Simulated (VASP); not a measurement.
# A VASP study of MgO (r2SCAN): structure first, properties next

Aim: relax MgO with r2SCAN, compute its properties on that cell and hold them against experiment. The steps: relaxing cell and atoms (r2SCAN), second relaxation, single point with fields (r2SCAN), bands along the symmetry lines (r2SCAN), density of states (r2SCAN), zone-centre phonons (r2SCAN), dielectric tensor and Born charges (r2SCAN), optical spectrum (r2SCAN), band structure (HSE06) and bands along the symmetry lines (TB-mBJ). Left out of this account: 1 further run (core levels: core levels are not valid at this level). The start is a cell from a database of measured crystal structures.

Main program and level: VASP 6.6.1; r2SCAN; plane waves and PAW (Mg, O), in the first sound run; inputs show where later runs differ.

**Measured values to reproduce.**

For MgO, rock salt (commercial single-crystal MgO(001) substrate), “Fully strained epitaxial Ti1-xMgxN(001) layers” (2019, arxiv:1901.10525) gives, by XRD reciprocal space map, 113 reflection: lattice constant a (cubic lattice constant of substrate) 4.212 ± 0.001 Å.

“Electronic structure of alkaline earth and post-transition metal oxides” (2009, arxiv:0908.1581) quotes from earlier work for MgO, rocksalt (bulk crystal): band gap (literature experimental gap) 7.83 eV [Literature value based on experiment; other listed experimental values range from 7.7 to …].

For MgO, rocksalt (wedged single crystal slab, 295 K), “Infrared Optical Properties of Ferropericlase (Mg1-xFexO): Experiment and Theory” (2007, arxiv:0704.2267) gives, by infrared reflectance, oscillator fit: ε∞ (high-frequency dielectric constant) 2.95 ± 0.1; infrared mode (TO phonon at Gamma (T1u)) 396.5 cm⁻¹.

### 1. The starting structure

Before any relaxation, the start is as follows. It takes space group Fm-3m (No. 225, cubic). The conventional cell has a = 4.212 Å, b = 4.212 Å, c = 4.212 Å, α = 90.00°, β = 90.00°, γ = 90.00°. Mg has 6 O at 2.11 Å nearest. O has 6 Mg at 2.11 Å nearest. Farther neighbours and most contacts between anions are not listed.

### 2. Relaxing cell and atoms (r2SCAN)

Properties are meant for the cell that this level of theory prefers, so cell and atoms are relaxed first (ISIF = 3) until forces and stress are small; EDIFFG sets the threshold. r2SCAN adds the kinetic-energy density, costs more than a GGA and is run with LASPH.

Contents of INCAR:

```
SYSTEM = MgO
PREC = Accurate
ENCUT = 520
EDIFF = 1E-06
NELM = 100
ISMEAR = 0
SIGMA = 0.05
LREAL = .FALSE.
ALGO = Normal
METAGGA = R2SCAN
LASPH = .TRUE.
NBANDS = 10
LORBIT = 11
LWAVE = .FALSE.
LCHARG = .FALSE.
KPAR = 2
IBRION = 2
NSW = 60
ISIF = 3
EDIFFG = -0.01
```

Contents of POSCAR:

```
MgO
1.0
    0.0000000000      2.1060700000      2.1060700000
    2.1060700000      0.0000000000      2.1060700000
    2.1060700000      2.1060700000      0.0000000000
Mg O
1 1
Direct
    0.0000000000      0.0000000000      0.0000000000
    0.5000000000      0.5000000000      0.5000000000
```

Contents of KPOINTS:

```
Automatic mesh
0
Gamma
8 8 8
0 0 0
```

The projector-augmented-wave data sets are Mg and O (PBE family, release 64).

Started as:

```console
> mpirun -np 2 vasp_std
```

Output:

```text
[banner, memory and clock lines left out]
running    2 mpi-ranks, on    1 nodes
 distrk:  each k-point on    1 cores,    2 groups
 distr:  one band on    1 cores,    1 groups

 POSCAR found type information on POSCAR MgO
 POSCAR found :  2 types and       2 ions
|                                                                             |
|               ----> ADVICE to this user running VASP <----                  |
|                                                                             |
|     You enforced a specific xc type in the INCAR file but a different       |
|     [... a line on the potential file left out ...]
|     I HOPE YOU KNOW WHAT YOU ARE DOING!                                     |
|                                                                             |

 LDA part: xc-table for (None), standard interpolation
 POSCAR, INCAR and KPOINTS ok, starting setup
 FFT: planning ... GRIDC
 FFT: planning ... GRID_SOFT
 FFT: planning ... GRID
 WAVECAR not read
 entering main loop
       N       E                     dE             d eps       ncg     rms          rms(c)
DAV:   1     0.564249137848E+01    0.56425E+01   -0.49170E+03   692   0.734E+02
DAV:   2    -0.193790202183E+02   -0.25022E+02   -0.23372E+02   686   0.144E+02
DAV:   3    -0.198456745001E+02   -0.46665E+00   -0.46631E+00   674   0.172E+01
DAV:   4    -0.198468495355E+02   -0.11750E-02   -0.11750E-02   646   0.100E+00
DAV:   5    -0.198468538340E+02   -0.42986E-05   -0.42985E-05   658   0.605E-02    0.682E+00
DAV:   6    -0.160814321040E+02    0.37654E+01   -0.56935E+00   600   0.140E+01    0.195E+00
DAV:   7    -0.161508248249E+02   -0.69393E-01   -0.22034E-01   630   0.365E+00    0.143E+00
DAV:   8    -0.161629884160E+02   -0.12164E-01   -0.55758E-02   588   0.256E+00    0.475E-01
DAV:   9    -0.161602883045E+02    0.27001E-02   -0.85632E-03   620   0.663E-01    0.132E-01
DAV:  10    -0.161602363395E+02    0.51965E-04   -0.95233E-04   626   0.235E-01    0.213E-02
DAV:  11    -0.161602536798E+02   -0.17340E-04   -0.79753E-06   622   0.305E-02    0.613E-03
DAV:  12    -0.161602548499E+02   -0.11701E-05   -0.35249E-07   336   0.480E-03    0.312E-03
DAV:  13    -0.161602547261E+02    0.12377E-06   -0.76475E-07   310   0.645E-03
   1 F= -.16160255E+02 E0= -.16160255E+02  d E =-.161603E+02
 curvature:   0.00 expect dE= 0.000E+00 dE for cont linesearch  0.000E+00
 trial: gam= 0.00000 g(F)=  0.309E-60 g(S)=  0.414E-02 ort = 0.000E+00 (trialstep = 0.100E+01)
 search vector abs. value=  0.414E-02
 bond charge predicted
       N       E                     dE             d eps       ncg     rms          rms(c)
DAV:   1    -0.161775052022E+02   -0.17250E-01   -0.31980E-01   602   0.500E+00    0.922E-01
DAV:   2    -0.161618920384E+02    0.15613E-01   -0.83483E-02   606   0.185E+00    0.117E-01
DAV:   3    -0.161615650746E+02    0.32696E-03   -0.12645E-03   594   0.343E-01    0.504E-02
DAV:   4    -0.161615037883E+02    0.61286E-04   -0.10876E-04   594   0.801E-02    0.201E-02
DAV:   5    -0.161615010786E+02    0.27097E-05   -0.16832E-05   606   0.272E-02    0.224E-03
DAV:   6    -0.161614991870E+02    0.18916E-05   -0.65370E-07   306   0.719E-03    0.119E-03
DAV:   7    -0.161614991252E+02    0.61803E-07   -0.14803E-07   302   0.242E-03
   2 F= -.16161499E+02 E0= -.16161499E+02  d E =-.124440E-02
 trial-energy change:   -0.001244  1 .order   -0.001209   -0.004141    0.001722
 step:   0.7136(harm=  0.7063)  dis= 0.00000  next Energy=   -16.161745 (dE=-0.149E-02)
 bond charge predicted
       N       E                     dE             d eps       ncg     rms          rms(c)
DAV:   1    -0.161630537479E+02   -0.15546E-02   -0.26182E-02   602   0.142E+00    0.264E-01
DAV:   2    -0.161617556613E+02    0.12981E-02   -0.69154E-03   606   0.533E-01    0.329E-02
DAV:   3    -0.161617490962E+02    0.65651E-05   -0.10013E-04   596   0.966E-02    0.141E-02
DAV:   4    -0.161617457537E+02    0.33425E-05   -0.89563E-06   592   0.230E-02    0.573E-03
DAV:   5    -0.161617449000E+02    0.85369E-06   -0.13833E-06   296   0.786E-03
   3 F= -.16161745E+02 E0= -.16161745E+02  d E =-.149017E-02
 curvature:  -0.35 expect dE=-0.398E-07 dE for cont linesearch -0.398E-07
 trial: gam= 0.00000 g(F)=  0.757E-62 g(S)=  0.113E-06 ort =-0.216E-04 (trialstep = 0.943E+00)
 search vector abs. value=  0.113E-06
 reached required accuracy - stopping structural energy minimisation
```

The job ended after 27 s (2 MPI ranks of Intel Xeon Platinum 8259CL at 2.50GHz (Skylake/Cascade Lake), shared host; peak memory 0.27 GiB).

Lines that name or quote the potential files are left out of all logs, and their timing lines are given in words.

OUTCAR, selected parts (step 2):

```text
ion  position               nearest neighbor table
   1  0.000  0.000  0.000-   2 2.11   2 2.11   2 2.11   2 2.11   2 2.11   2 2.11
   2  0.500  0.500  0.500-   1 2.11   1 2.11   1 2.11   1 2.11   1 2.11   1 2.11

  LATTYP: Found a face centered cubic cell.
 ALAT       =     4.2121400000

 Subroutine GETGRP returns: Found 48 space group operations
 (whereof 48 operations were pure point group operations)

The static configuration has the point symmetry O_h .

 Found     29 irreducible k-points:

   k-points           NKPTS =     29   k-points in BZ     NKDIM =     29   number of bands    NBANDS=     10

   dimension x,y,z NGX =    24 NGY =   24 NGZ =   24
   dimension x,y,z NGXF=    48 NGYF=   48 NGZF=   48

   ENCUT  =  520.0 eV  38.22 Ry    6.18 a.u.   5.54  5.54  5.54*2*pi/ulx,y,z

   NELECT =       8.0000    total number of electrons

 k-points in reciprocal lattice and weights: Automatic mesh
   0.00000000  0.00000000  0.00000000       0.002
   0.12500000  0.00000000  0.00000000       0.016
   0.25000000  0.00000000  0.00000000       0.016
   0.37500000  0.00000000  0.00000000       0.016
   0.50000000  0.00000000  0.00000000       0.008
   0.12500000  0.12500000  0.00000000       0.012
   0.25000000  0.12500000  0.00000000       0.047
   0.37500000  0.12500000  0.00000000       0.047
   0.50000000  0.12500000  0.00000000       0.047
[...]
-0.37500000  0.50000000  0.12500000       0.023
  -0.25000000  0.50000000  0.25000000       0.012

 average (electrostatic) potential at core
       1 -38.1568       2 -73.1957

 E-fermi :   3.1100

 k-point     1 :       0.0000    0.0000    0.0000
  band No.  band energies     occupation
      1     -15.3973      2.00000
      2       2.8667      2.00000
      3       2.8667      2.00000
      4       2.8667      2.00000
      5       8.5965      0.00000
      6      19.7730      0.00000
      7      19.7730      0.00000
      8      19.7730      0.00000
      9      23.9538      0.00000
    ...

 k-point     2 :       0.1250    0.0000    0.0000
  band No.  band energies     occupation
      1     -15.2333      2.00000
      2       1.9347      2.00000
      3       2.7585      2.00000
      4       2.7585      2.00000
      5       9.4970      0.00000
      6      18.0970      0.00000
      7      20.1585      0.00000
      8      20.1585      0.00000
      9      24.7948      0.00000
    ...

 k-point     3 :       0.2500    0.0000    0.0000
  band No.  band energies     occupation
      1     -14.8090      2.00000
      2       0.2060      2.00000
      3       2.5090      2.00000
      4       2.5090      2.00000
      5      10.9705      0.00000
      6      16.5822      0.00000
      7      20.7198      0.00000
      8      20.7198      0.00000
      9      24.4095      0.00000
    ...

  Total        0.0012479      0.0012479      0.0012479      0.0000000     -0.0000000      0.0000000
  in kB        0.1083486      0.1083486      0.1083486      0.0000000     -0.0000000      0.0000000
  external PRESSURE =       0.1083486 kB  Pullay stress =       0.0000000 kB

  energy-cutoff  :      520.00
  volume of cell :       18.45
      direct lattice vectors                 reciprocal lattice vectors
     0.000000000  2.097398094  2.097398094    -0.238390605  0.238390605  0.238390605
     2.097398094 -0.000000000  2.097398094     0.238390605 -0.238390605  0.238390605
     2.097398094  2.097398094  0.000000000     0.238390605  0.238390605 -0.238390605

 POSITION                                       TOTAL-FORCE (eV/Angst)
 -----------------------------------------------------------------------------------
      0.00000     -0.00000      0.00000         0.000000      0.000000     -0.000000
      2.09740      2.09740      2.09740        -0.000000     -0.000000      0.000000
 -----------------------------------------------------------------------------------
    total drift:                               -0.000000     -0.000000      0.000000

  FREE ENERGIE OF THE ION-ELECTRON SYSTEM (eV)
  ---------------------------------------------------
  free  energy   TOTEN  =       -16.1617449000 eV

  energy  without entropy=      -16.1617449000  energy(sigma->0) =      -16.16174490

 reached required accuracy - stopping structural energy minimisation

 total charge
# of ion       s       p       d       tot
------------------------------------------
    1        0.141   0.178   0.076   0.395
    2        1.545   3.595   0.000   5.140
--------------------------------------------------
tot          1.686   3.773   0.076   5.535

[... 3 further parts left out ...]
```

CONTCAR:

```
MgO
   1.00000000000000
     0.0000000000000000    2.0973980938441801    2.0973980938441801
     2.0973980938441801   -0.0000000000000000    2.0973980938441801
     2.0973980938441801    2.0973980938441801    0.0000000000000000
  Mg              O
     1     1
Direct
     0.0000000000000000    0.0000000000000000    0.0000000000000000
     0.5000000000000000    0.5000000000000000    0.5000000000000000
```

The gap is read on the k-mesh alone, so it is an upper bound where the band edges lie off the mesh. The PAW data sets were made with PBE, which is usual practice but a small mismatch for other functionals. The run keeps the 48 symmetry operations of its start, so it cannot find a distortion of lower symmetry.

The steps of the relaxation:

```csv
step,energy less that of the first step (eV),largest force (eV/Å),pressure (GPa),volume (Å³)
1,0.0000,0.0000,-2.05,18.68
2,-0.0012,0.0000,0.87,18.36
3,-0.0015,0.0000,0.01,18.45
```

```csv
"conventional cell, symmetrised",before,after,change
a (Å),4.212,4.195,-0.4 %
b (Å),4.212,4.195,-0.4 %
c (Å),4.212,4.195,-0.4 %
volume (Å³/atom),9.34,9.23,-1.2 %
```

Final coordinates:

```xyz
2
Lattice="0.0000 2.0974 2.0974 2.0974 0.0000 2.0974 2.0974 2.0974 0.0000" Properties=species:S:1:pos:R:3 pbc="T T T"
Mg    0.0000    0.0000    0.0000
O     2.0974    2.0974    2.0974
```

This step gave:

```yaml
electrons: 8
bands: 10
irreducible_k_points: 29
symmetry_operations: 48
free_energy_toten: -16.16 eV
fermi_energy: 3.11 eV
pressure: 0.01083 GPa
metallic: no
valence_top_at_k: 0, 0, 0
conduction_bottom_at_k: 0, 0, 0
least_direct_gap_at_k: 0, 0, 0
scf_cycles_over_all_ionic_steps: 25
gap_on_the_k_mesh: 5.730 eV
least_direct_gap_on_the_k_mesh: 5.730 eV
```

It ends with forces that vanish by symmetry and a pressure of 0.01 GPa. The volume lies -1.2 % from that of the database's start, which holds the thermal and zero-point expansion of its experiment.

### 3. Second relaxation

A relaxation keeps the plane waves of the cell it began with, so it is repeated from the new cell, on a basis made for it.

INCAR is that of step 2.

Contents of POSCAR:

```
MgO
1.0
    0.0000000000      2.0973980938      2.0973980938
    2.0973980938      0.0000000000      2.0973980938
    2.0973980938      2.0973980938      0.0000000000
Mg O
1 1
Direct
    0.0000000000      0.0000000000      0.0000000000
    0.5000000000      0.5000000000      0.5000000000
```

KPOINTS is that of step 2.

Started as:

```console
> mpirun -np 2 vasp_std
```

Output:

```text
[banner, memory and clock lines left out]
running    2 mpi-ranks, on    1 nodes
 distrk:  each k-point on    1 cores,    2 groups
 distr:  one band on    1 cores,    1 groups

 POSCAR found type information on POSCAR MgO
 POSCAR found :  2 types and       2 ions
 [... a notice as in an earlier step ...]

 LDA part: xc-table for (None), standard interpolation
 POSCAR, INCAR and KPOINTS ok, starting setup
 FFT: planning ... GRIDC
 FFT: planning ... GRID_SOFT
 FFT: planning ... GRID
 WAVECAR not read
 entering main loop
       N       E                     dE             d eps       ncg     rms          rms(c)
DAV:   1     0.865732357341E+01    0.86573E+01   -0.48521E+03   692   0.736E+02
DAV:   2    -0.192803365544E+02   -0.27938E+02   -0.27313E+02   654   0.150E+02
DAV:   3    -0.198378237367E+02   -0.55749E+00   -0.55705E+00   672   0.188E+01
DAV:   4    -0.198392623933E+02   -0.14387E-02   -0.14386E-02   640   0.108E+00
DAV:   5    -0.198392676379E+02   -0.52446E-05   -0.52447E-05   664   0.657E-02    0.683E+00
DAV:   6    -0.160847530238E+02    0.37545E+01   -0.56366E+00   596   0.140E+01    0.195E+00
DAV:   7    -0.161521170292E+02   -0.67364E-01   -0.22848E-01   630   0.372E+00    0.143E+00
DAV:   8    -0.161641542503E+02   -0.12037E-01   -0.55759E-02   580   0.255E+00    0.478E-01
DAV:   9    -0.161614034371E+02    0.27508E-02   -0.87630E-03   608   0.671E-01    0.131E-01
DAV:  10    -0.161613484723E+02    0.54965E-04   -0.93871E-04   636   0.236E-01    0.211E-02
DAV:  11    -0.161613656853E+02   -0.17213E-04   -0.80419E-06   630   0.302E-02    0.619E-03
DAV:  12    -0.161613668968E+02   -0.12115E-05   -0.37943E-07   334   0.488E-03    0.312E-03
DAV:  13    -0.161613667577E+02    0.13912E-06   -0.75979E-07   324   0.649E-03
   1 F= -.16161367E+02 E0= -.16161367E+02  d E =-.161614E+02
 curvature:   0.00 expect dE= 0.000E+00 dE for cont linesearch  0.000E+00
 trial: gam= 0.00000 g(F)=  0.687E-66 g(S)=  0.167E-06 ort = 0.000E+00 (trialstep = 0.100E+01)
 search vector abs. value=  0.167E-06
 reached required accuracy - stopping structural energy minimisation
```

Run time: 13 s. Hardware: 2 MPI ranks; peak memory 0.26 GiB; 24 s of CPU time.

From OUTCAR (step 3):

```text
  LATTYP: Found a face centered cubic cell.
 ALAT       =     4.1947961876

The static configuration has the point symmetry O_h .

 Found     29 irreducible k-points:

   ENCUT  =  520.0 eV  38.22 Ry    6.18 a.u.   5.52  5.52  5.52*2*pi/ulx,y,z

   NELECT =       8.0000    total number of electrons

 E-fermi :   3.1101

 k-point     1 :       0.0000    0.0000    0.0000
  band No.  band energies     occupation
      1     -15.3972      2.00000
      2       2.8668      2.00000
      3       2.8668      2.00000
      4       2.8668      2.00000
      5       8.5965      0.00000
      6      19.7729      0.00000
      7      19.7729      0.00000
      8      19.7729      0.00000
      9      23.9537      0.00000
    ...

 k-point     2 :       0.1250    0.0000    0.0000
  band No.  band energies     occupation
      1     -15.2330      2.00000
      2       1.9348      2.00000
      3       2.7587      2.00000
      4       2.7587      2.00000
      5       9.4970      0.00000
      6      18.0969      0.00000
      7      20.1585      0.00000
      8      20.1585      0.00000
      9      24.7949      0.00000
    ...

  Total        0.0015193      0.0015193      0.0015193      0.0000000     -0.0000000      0.0000000
  in kB        0.1319116      0.1319116      0.1319116      0.0000000     -0.0000000      0.0000000
  external PRESSURE =       0.1319116 kB  Pullay stress =       0.0000000 kB

  energy-cutoff  :      520.00
  volume of cell :       18.45
      direct lattice vectors                 reciprocal lattice vectors
     0.000000000  2.097398094  2.097398094    -0.238390605  0.238390605  0.238390605
     2.097398094  0.000000000  2.097398094     0.238390605 -0.238390605  0.238390605
     2.097398094  2.097398094  0.000000000     0.238390605  0.238390605 -0.238390605

 POSITION                                       TOTAL-FORCE (eV/Angst)
 -----------------------------------------------------------------------------------
      0.00000      0.00000      0.00000        -0.000000     -0.000000     -0.000000
      2.09740      2.09740      2.09740         0.000000      0.000000      0.000000
 -----------------------------------------------------------------------------------
    total drift:                               -0.000000     -0.000000      0.000000

  FREE ENERGIE OF THE ION-ELECTRON SYSTEM (eV)
  ---------------------------------------------------
  free  energy   TOTEN  =       -16.1613667577 eV

  energy  without entropy=      -16.1613667577  energy(sigma->0) =      -16.16136676

 total charge
# of ion       s       p       d       tot
------------------------------------------
    1        0.141   0.178   0.076   0.395
    2        1.545   3.595   0.000   5.140
--------------------------------------------------
tot          1.687   3.773   0.076   5.535

[... 5 parts as in an earlier step ...]

[... 6 further parts left out ...]
```

CONTCAR:

```
MgO
   1.00000000000000
     0.0000000000000000    2.0973980937999999    2.0973980937999999
     2.0973980937999999    0.0000000000000000    2.0973980937999999
     2.0973980937999999    2.0973980937999999    0.0000000000000000
  Mg              O
     1     1
Direct
     0.0000000000000000    0.0000000000000000    0.0000000000000000
     0.5000000000000000    0.5000000000000000    0.5000000000000000
```

Little changed from the start: no atom moved by 0.005 Å and no cell edge by 0.1 %.

Numbers from this step:

```yaml
fermi_energy: 3.110 eV
pressure: 0.01319 GPa
scf_cycles_over_all_ionic_steps: 13
```

It ends with forces that vanish by symmetry and a pressure of 0.01 GPa. The volume moved by under 0.01 %: the run met its threshold at the first step.

[end of part 1 of 6]

[Lines on the potential files, build, host, timing and source positions are cut from VASP's logs without a mark.]

[Logs are printed without paths, hosts, clocks, repeated set-up lines and the standing remarks that a program may print on its own settings, such as how far it seeks lower states.]

[Hosts, paths, dates, database ids (printed as entryN), source tags and the programs' standing remarks are cut or masked in the printed files.]

[A measured line is paired with the nearest computed mode of its activity, which favours agreement.]

[In band tables of VASP the shares of atoms and orbitals are scaled to a sum of 1 inside the atoms' spheres.]
